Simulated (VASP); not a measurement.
# SbPd (P6_3/mmc) in VASP: single point with r2SCAN

Aim: the single point of SbPd with r2SCAN.

Program: VASP 6.6.1. These are calculated values, not measurements. Logs are shortened: lines on timing, memory, paths and dates and some standing lists are left out, and cuts for length are marked.

### Step 1. The cell of the first run

The structure is hexagonal, space group P6_3/mmc (No. 194). Conventional cell: a = 4.070 Å, b = 4.070 Å, c = 5.582 Å, α = 90.00°, β = 90.00°, γ = 120.00°. Within 3.7 Å of Sb (site symmetry -6m2) lie 6 Pd at 2.73 Å and 6 Sb at 3.65 Å. Pd (site symmetry -3m) has 6 Sb at 2.73 Å and 2 Pd at 2.79 Å within 3.6 Å.

### Step 2. Single point, r2SCAN

POSCAR reads:

```
SbPd
1.0
    4.0699982506      0.0000000000      0.0000000000
   -2.0349991253      3.5247218784      0.0000000000
    0.0000000000      0.0000000000      5.5819996160
Sb Pd
2 2
Direct
    0.3333333333      0.6666666667      0.2500000000
    0.6666666667      0.3333333333      0.7500000000
    0.0000000000      0.0000000000      0.0000000000
    0.0000000000      0.0000000000      0.5000000000
```

INCAR.step1 reads:

```
PREC     = Accurate       # precision mode
ENCUT    = 550            # plane-wave cutoff, eV
ISMEAR   = 0              # smearing method
SIGMA    = 0.05           # smearing width, eV
LREAL    = F              # projectors in reciprocal space
LASPH    = T              # aspherical terms in the spheres
NELM     = 120            # most SCF steps
NBANDS   = 23             # bands
GGA      = PE             # functional
ALGO     = Normal         # electronic algorithm
EDIFF    = 1E-5           # SCF threshold, eV
LWAVE    = T              # write WAVECAR
LCHARG   = F              # write CHGCAR
GGA_COMPAT= F
```

INCAR.step2 reads:

```
PREC     = Accurate       # precision mode
ENCUT    = 550            # plane-wave cutoff, eV
EDIFF    = 1E-6           # SCF threshold, eV
ISMEAR   = 0              # smearing method
SIGMA    = 0.05           # smearing width, eV
LREAL    = F              # projectors in reciprocal space
LASPH    = T              # aspherical terms in the spheres
NELM     = 120            # most SCF steps
ALGO     = Normal         # electronic algorithm
ISIF     = 2              # what is computed and relaxed
LWAVE    = F              # write WAVECAR
LCHARG   = F              # write CHGCAR
METAGGA  = R2SCAN         # meta-GGA
LMIXTAU  = T            
NBANDS   = 23             # bands
ISTART   = 1            
GGA_COMPAT= F
```

KPOINTS reads:

```
Automatic mesh
0
Gamma
  10 10 6
```

Potentials or basis: VASP PAW PBE potentials, release 64 (Sb, Pd).

Run with:

```console
cat potpaw_PBE.64/Sb/POTCAR potpaw_PBE.64/Pd/POTCAR > POTCAR
cp INCAR.step1 INCAR
mpirun -np 1 vasp_std > vasp.out
cp INCAR.step2 INCAR
mpirun -np 1 vasp_std > vasp.out
```

OUTCAR:

```text
PREC = Accurate
   ENCUT = 550
   EDIFF = 1E-6
   ISMEAR = 0
   LREAL = F
   LASPH = T
   NELM = 120
   ISIF = 2
   METAGGA = R2SCAN
   ISTART = 1

 ion  position               nearest neighbor table
   1  0.333  0.667  0.250-   3 2.73   4 2.73   3 2.73   4 2.73   3 2.73   4 2.73   2 3.65   2 3.65
                             2 3.65   2 3.65   2 3.65   2 3.65
   2  0.667  0.333  0.750-   3 2.73   4 2.73   3 2.73   4 2.73   3 2.73   4 2.73   1 3.65   1 3.65
                             1 3.65   1 3.65   1 3.65   1 3.65
   3  0.000  0.000  0.000-   1 2.73   2 2.73   2 2.73   1 2.73   2 2.73   1 2.73   4 2.79   4 2.79

   4  0.000  0.000  0.500-   1 2.73   2 2.73   2 2.73   1 2.73   2 2.73   1 2.73   3 2.79   3 2.79

  LATTYP: Found a hexagonal cell.
 ALAT       =     4.0699982506
 C/A-ratio  =     1.3714992667

  Lattice vectors:

 A1 = (   4.0699982506,   0.0000000000,   0.0000000000)
 A2 = (  -2.0349991253,   3.5247218784,   0.0000000000)
 A3 = (   0.0000000000,   0.0000000000,   5.5819996160)

Analysis of symmetry for initial positions (statically):
=====================================================================
 Subroutine PRICEL returns:
 Original cell was already a primitive cell.

 Routine SETGRP: Setting up the symmetry group for a
 hexagonal supercell.

 Subroutine GETGRP returns: Found 24 space group operations
 (whereof 12 operations were pure point group operations)
 out of a pool of 24 trial point group operations.

The static configuration has the point symmetry D_3d.
 The point group associated with its full space group is D_6h.

Analysis of symmetry for dynamics (positions and initial velocities):
=====================================================================
 Subroutine PRICEL returns:
 Original cell was already a primitive cell.

 Routine SETGRP: Setting up the symmetry group for a
 hexagonal supercell.

 Subroutine GETGRP returns: Found 24 space group operations
 (whereof 12 operations were pure point group operations)
 out of a pool of 24 trial point group operations.

The dynamic configuration has the point symmetry D_3d.
 The point group associated with its full space group is D_6h.

 Subroutine INISYM returns: Found 24 space group operations
 (whereof 12 operations are pure point group operations),
 and found     1 'primitive' translations

----------------------------------------------------------------------------------------

                                     Primitive cell

  volume of cell :      80.0772

  direct lattice vectors                    reciprocal lattice vectors
     4.069998251  0.000000000  0.000000000     0.245700351  0.141855164  0.000000000
    -2.034999125  3.524721878  0.000000000     0.000000000  0.283710328  0.000000000
     0.000000000  0.000000000  5.581999616     0.000000000  0.000000000  0.179147271

  length of vectors
     4.069998251  4.069998251  5.581999616     0.283710328  0.283710328  0.179147271

  position of ions in fractional coordinates (direct lattice)
     0.333333333  0.666666667  0.250000000
     0.666666667  0.333333333  0.750000000
     0.000000000  0.000000000  0.000000000
     0.000000000  0.000000000  0.500000000

  ion indices of the primitive-cell ions
   primitive index   ion index
                 1           1
                 2           2
                 3           3
                 4           4

----------------------------------------------------------------------------------------

 KPOINTS: Automatic mesh

Automatic generation of k-mesh.
 Grid dimensions read from file:
 generate k-points for:   10   10    6

 Generating k-lattice:

  Cartesian coordinates                     Fractional coordinates (reciprocal lattice)
     0.024570035  0.014185516  0.000000000     0.100000000  0.000000000  0.000000000
     0.000000000  0.028371033  0.000000000     0.000000000  0.100000000  0.000000000
     0.000000000  0.000000000  0.029857879     0.000000000  0.000000000  0.166666667

  Length of vectors
     0.028371033  0.028371033  0.029857879

  Shift w.r.t. Gamma in fractional coordinates (k-lattice)
     0.000000000  0.000000000  0.000000000

 Subroutine IBZKPT returns following result:
 ===========================================

 Found     56 irreducible k-points:

 Following reciprocal coordinates:
            Coordinates               Weight
  0.000000  0.000000  0.000000      1.000000
  0.100000  0.000000  0.000000      6.000000
  0.200000  0.000000  0.000000      6.000000
  0.300000  0.000000  0.000000      6.000000
  0.400000  0.000000  0.000000      6.000000
  0.500000  0.000000  0.000000      3.000000
[... 16 lines left out ...]
  0.300000  0.100000  0.166667     24.000000
  0.400000  0.100000  0.166667     24.000000
 [... further k-points ...]
   k-points           NKPTS =     56   k-points in BZ     NKDIM =     56   number of bands    NBANDS=     23
   number of dos      NEDOS =    301   number of ions     NIONS =      4
   total plane-waves  NPLWV =  49152
   dimension x,y,z NGX =    32 NGY =   32 NGZ =   48
   dimension x,y,z NGXF=    64 NGYF=   64 NGZF=   96
   ions per type =               2   2
   NGX,Y,Z   is equivalent  to a cutoff of  13.07, 13.07, 14.30 a.u.
   NGXF,Y,Z  is equivalent  to a cutoff of  26.14, 26.14, 28.59 a.u.
 SYSTEM =  unknown system
   PREC   = accura    normal or accurate (medium, high low for compatibility)
   ISTART =      1    job   : 0-new  1-cont  2-samecut
   ICHARG =      0    charge: 1-file 2-atom 10-const
   ISPIN  =      1    spin polarized calculation?
   LNONCOLLINEAR =      F non collinear calculations
   LSORBIT =      F    spin-orbit coupling
   LASPH  =      T    aspherical Exc in radial PAW
   ENCUT  =  550.0 eV  40.42 Ry    6.36 a.u.   7.78  7.78 10.67*2*pi/ulx,y,z
   NELM   =    120;   NELMIN=  2; NELMDL=  0     # of ELM steps
   EDIFF  = 0.1E-05   stopping-criterion for ELM
   LREAL  =      F    real-space projection
   EDIFFG = 0.1E-04   stopping-criterion for IOM
   NSW    =      0    number of steps for IOM
   IBRION =     -1    ionic relax: 0-MD 1-quasi-New 2-CG
   NFREE  =      0    steps in history (QN), initial steepest desc. (CG)
   ISIF   =      2    stress and relaxation
   ISYM   =      2    0-nonsym 1-usesym 2-fastsym
   POTIM  = 0.5000    time-step for ionic-motion
   TEBEG  =    0.0;   TEEND  =   0.0 temperature during run
   PSTRESS=    0.0 pullay stress
   NELECT =      30.0000    total number of electrons
   NUPDOWN=      -1.0000    fix difference up-down
   EMIN   =  10.00;   EMAX   =-10.00  energy-range for DOS
   EFERMI =   0.00;   METHOD = LEGACY
   ISMEAR =     0;   SIGMA  =   0.05  broadening in eV -4-tet -1-fermi 0-gaus
   EFERMI_NEDOS =   21; number of points for ismear=-14 and -15
   IALGO  =     38    algorithm
   IMIX   =      4    mixing-type and parameters
     AMIX     =   0.40;   BMIX     =  1.00
     AMIX_MAG =   1.60;   BMIX_MAG =  1.00
  volume/ion in A,a.u.               =      20.02       135.10
  Fermi-wavevector in a.u.,A,eV,Ry     =   1.180173  2.230203 18.950303  1.392808
  Thomas-Fermi vector in A             =   2.316470
   LORBIT       =      0    0 simple, 1 ext, 2 COOP (PROOUT), +10 PAW based schemes
   METAGGA = R2SCAN    functional components
   LHFCALC =     F    Hartree Fock is set to
   AEXX    =    0.0000 exact exchange contribution
   IVDW    =     0    specifies the selected vdW correction
   LEPSILON=     F    determine dielectric tensor
   LRPA    =     F    only Hartree local field effects (RPA)
 non-spin polarized calculation
 Gauss-broadening in eV      SIGMA  =   0.05
  energy-cutoff  :      550.00
  volume of cell :       80.08
 maximum number of plane-waves:      2379
 NGX is ok and might be reduce to    32
   NGX = 15   NGY = 15   NGZ = 21

 number of electron      30.0000009 magnetization

 Free energy of the ion-electron system (eV)
  ---------------------------------------------------
  ext. energy  EPLUGINS =         0.00000000
  ---------------------------------------------------
  free energy    TOTEN  =       -99.03374905 eV

  energy without entropy =      -99.03233322  energy(sigma->0) =      -99.03304113

 E-fermi :   9.6053     XC(G=0): -12.0973

 val. band max:        9.5880667711   @ k =   0.2000   0.0000   0.3333
 cond. band min:       9.6677687476   @ k =   0.3000   0.0000   0.3333
 fundamental gap:      0.0797019766
 Fermi energy:         9.6052840054

 k-point     1 :       0.0000    0.0000    0.0000
  band No.  band energies     occupation
      1      -3.0671      2.00000
      2       0.5445      2.00000
      3       3.0947      2.00000
      4       4.0463      2.00000
      5       4.0463      2.00000
      6       4.5944      2.00000
[... 15 lines left out ...]
     22      15.9159      0.00000
     23      18.6967      0.00000

 k-point     2 :       0.1000    0.0000    0.0000
  band No.  band energies     occupation
      1      -2.9454      2.00000
      2       0.4584      2.00000
      3       3.2395      2.00000
      4       4.0821      2.00000
      5       4.2074      2.00000
      6       4.5817      2.00000
[... 15 lines left out ...]
     22      16.6494      0.00000
     23      17.6187      0.00000

 k-point     3 :       0.2000    0.0000    0.0000
  band No.  band energies     occupation
      1      -2.5903      2.00000
      2       0.2471      2.00000
      3       3.6565      2.00000
      4       4.1602      2.00000
      5       4.4858      2.00000
      6       4.6069      2.00000
[... 15 lines left out ...]
     22      17.0163      0.00000
     23      17.2197      0.00000
[... 495 lines left out ...]
 k-point    23 :       0.3000    0.1000    0.1667
  band No.  band energies     occupation
      1      -1.5431      2.00000
      2      -0.2583      2.00000
      3       3.7033      2.00000
      4       4.1431      2.00000
      5       4.3953      2.00000
      6       4.7917      2.00000
[... 15 lines left out ...]
     22      17.7957      0.00000
     23      18.2143      0.00000

 k-point    24 :       0.4000    0.1000    0.1667
  band No.  band energies     occupation
      1      -0.9384      2.00000
      2      -0.4957      2.00000
      3       3.1415      2.00000
      4       4.1502      2.00000
      5       4.5891      2.00000
      6       4.7343      2.00000
[... 15 lines left out ...]
     22      18.3318      0.00000
     23      19.6212      0.00000

 [... further k-points ...]
[... 5 lines left out ...]
  --------------------------------------------------------------------------------------
  -------------------------------------------------------------------------------------
  Total        1.8459649      1.8459649      1.9771464     -0.0000000      0.0000000      0.0000000
  in kB       36.9338974     36.9338974     39.5585645     -0.0000000      0.0000000      0.0000000
  external PRESSURE =      37.8087864 kB  Pullay stress =       0.0000000 kB

 VOLUME and BASIS-vectors are now :
 -----------------------------------------------------------------------------
  energy-cutoff  :      550.00
  volume of cell :       80.08
      direct lattice vectors                 reciprocal lattice vectors
     4.069998251  0.000000000  0.000000000     0.245700351  0.141855164  0.000000000
    -2.034999125  3.524721878  0.000000000     0.000000000  0.283710328  0.000000000
     0.000000000  0.000000000  5.581999616     0.000000000  0.000000000  0.179147271

 POSITION                                       TOTAL-FORCE (eV/Angst)
 -----------------------------------------------------------------------------------
     -0.00000      2.34981      1.39550         0.000000     -0.000000      0.000000
      2.03500      1.17491      4.18650        -0.000000      0.000000      0.000000
      0.00000      0.00000      0.00000         0.000000      0.000000      0.000000
      0.00000      0.00000      2.79100         0.000000      0.000000      0.000000
 -----------------------------------------------------------------------------------
    total drift:                               -0.000000      0.000000      0.000000

  FREE ENERGIE OF THE ION-ELECTRON SYSTEM (eV)
  ---------------------------------------------------
  free  energy   TOTEN  =       -99.0337490502 eV

  energy  without entropy=      -99.0323332170  energy(sigma->0) =      -99.03304113
```

It took 6.1 min on 1 thread of Intel Xeon 8481C, shared host; peak memory 0.29 GiB.

What came out:

| Quantity | Value |
| --- | --- |
| Free energy | -99.0337 eV |
| Pressure | 3.8 GPa |
| Band gap on the k mesh | zero (bands 15 and 16 overlap by 4.16 eV) |

Stress tensor (GPa, compression positive):
```
3.69 0.00 0.00
0.00 3.69 0.00
0.00 0.00 3.96
```

Caveat: the cell stands under pressure; the PAW data sets were made with another functional, which shifts forces and pressure a little; spin-orbit coupling is left out, which moves the levels of the heavy elements.

The gap in the log of VASP goes by the Fermi energy; the results here count the filled bands.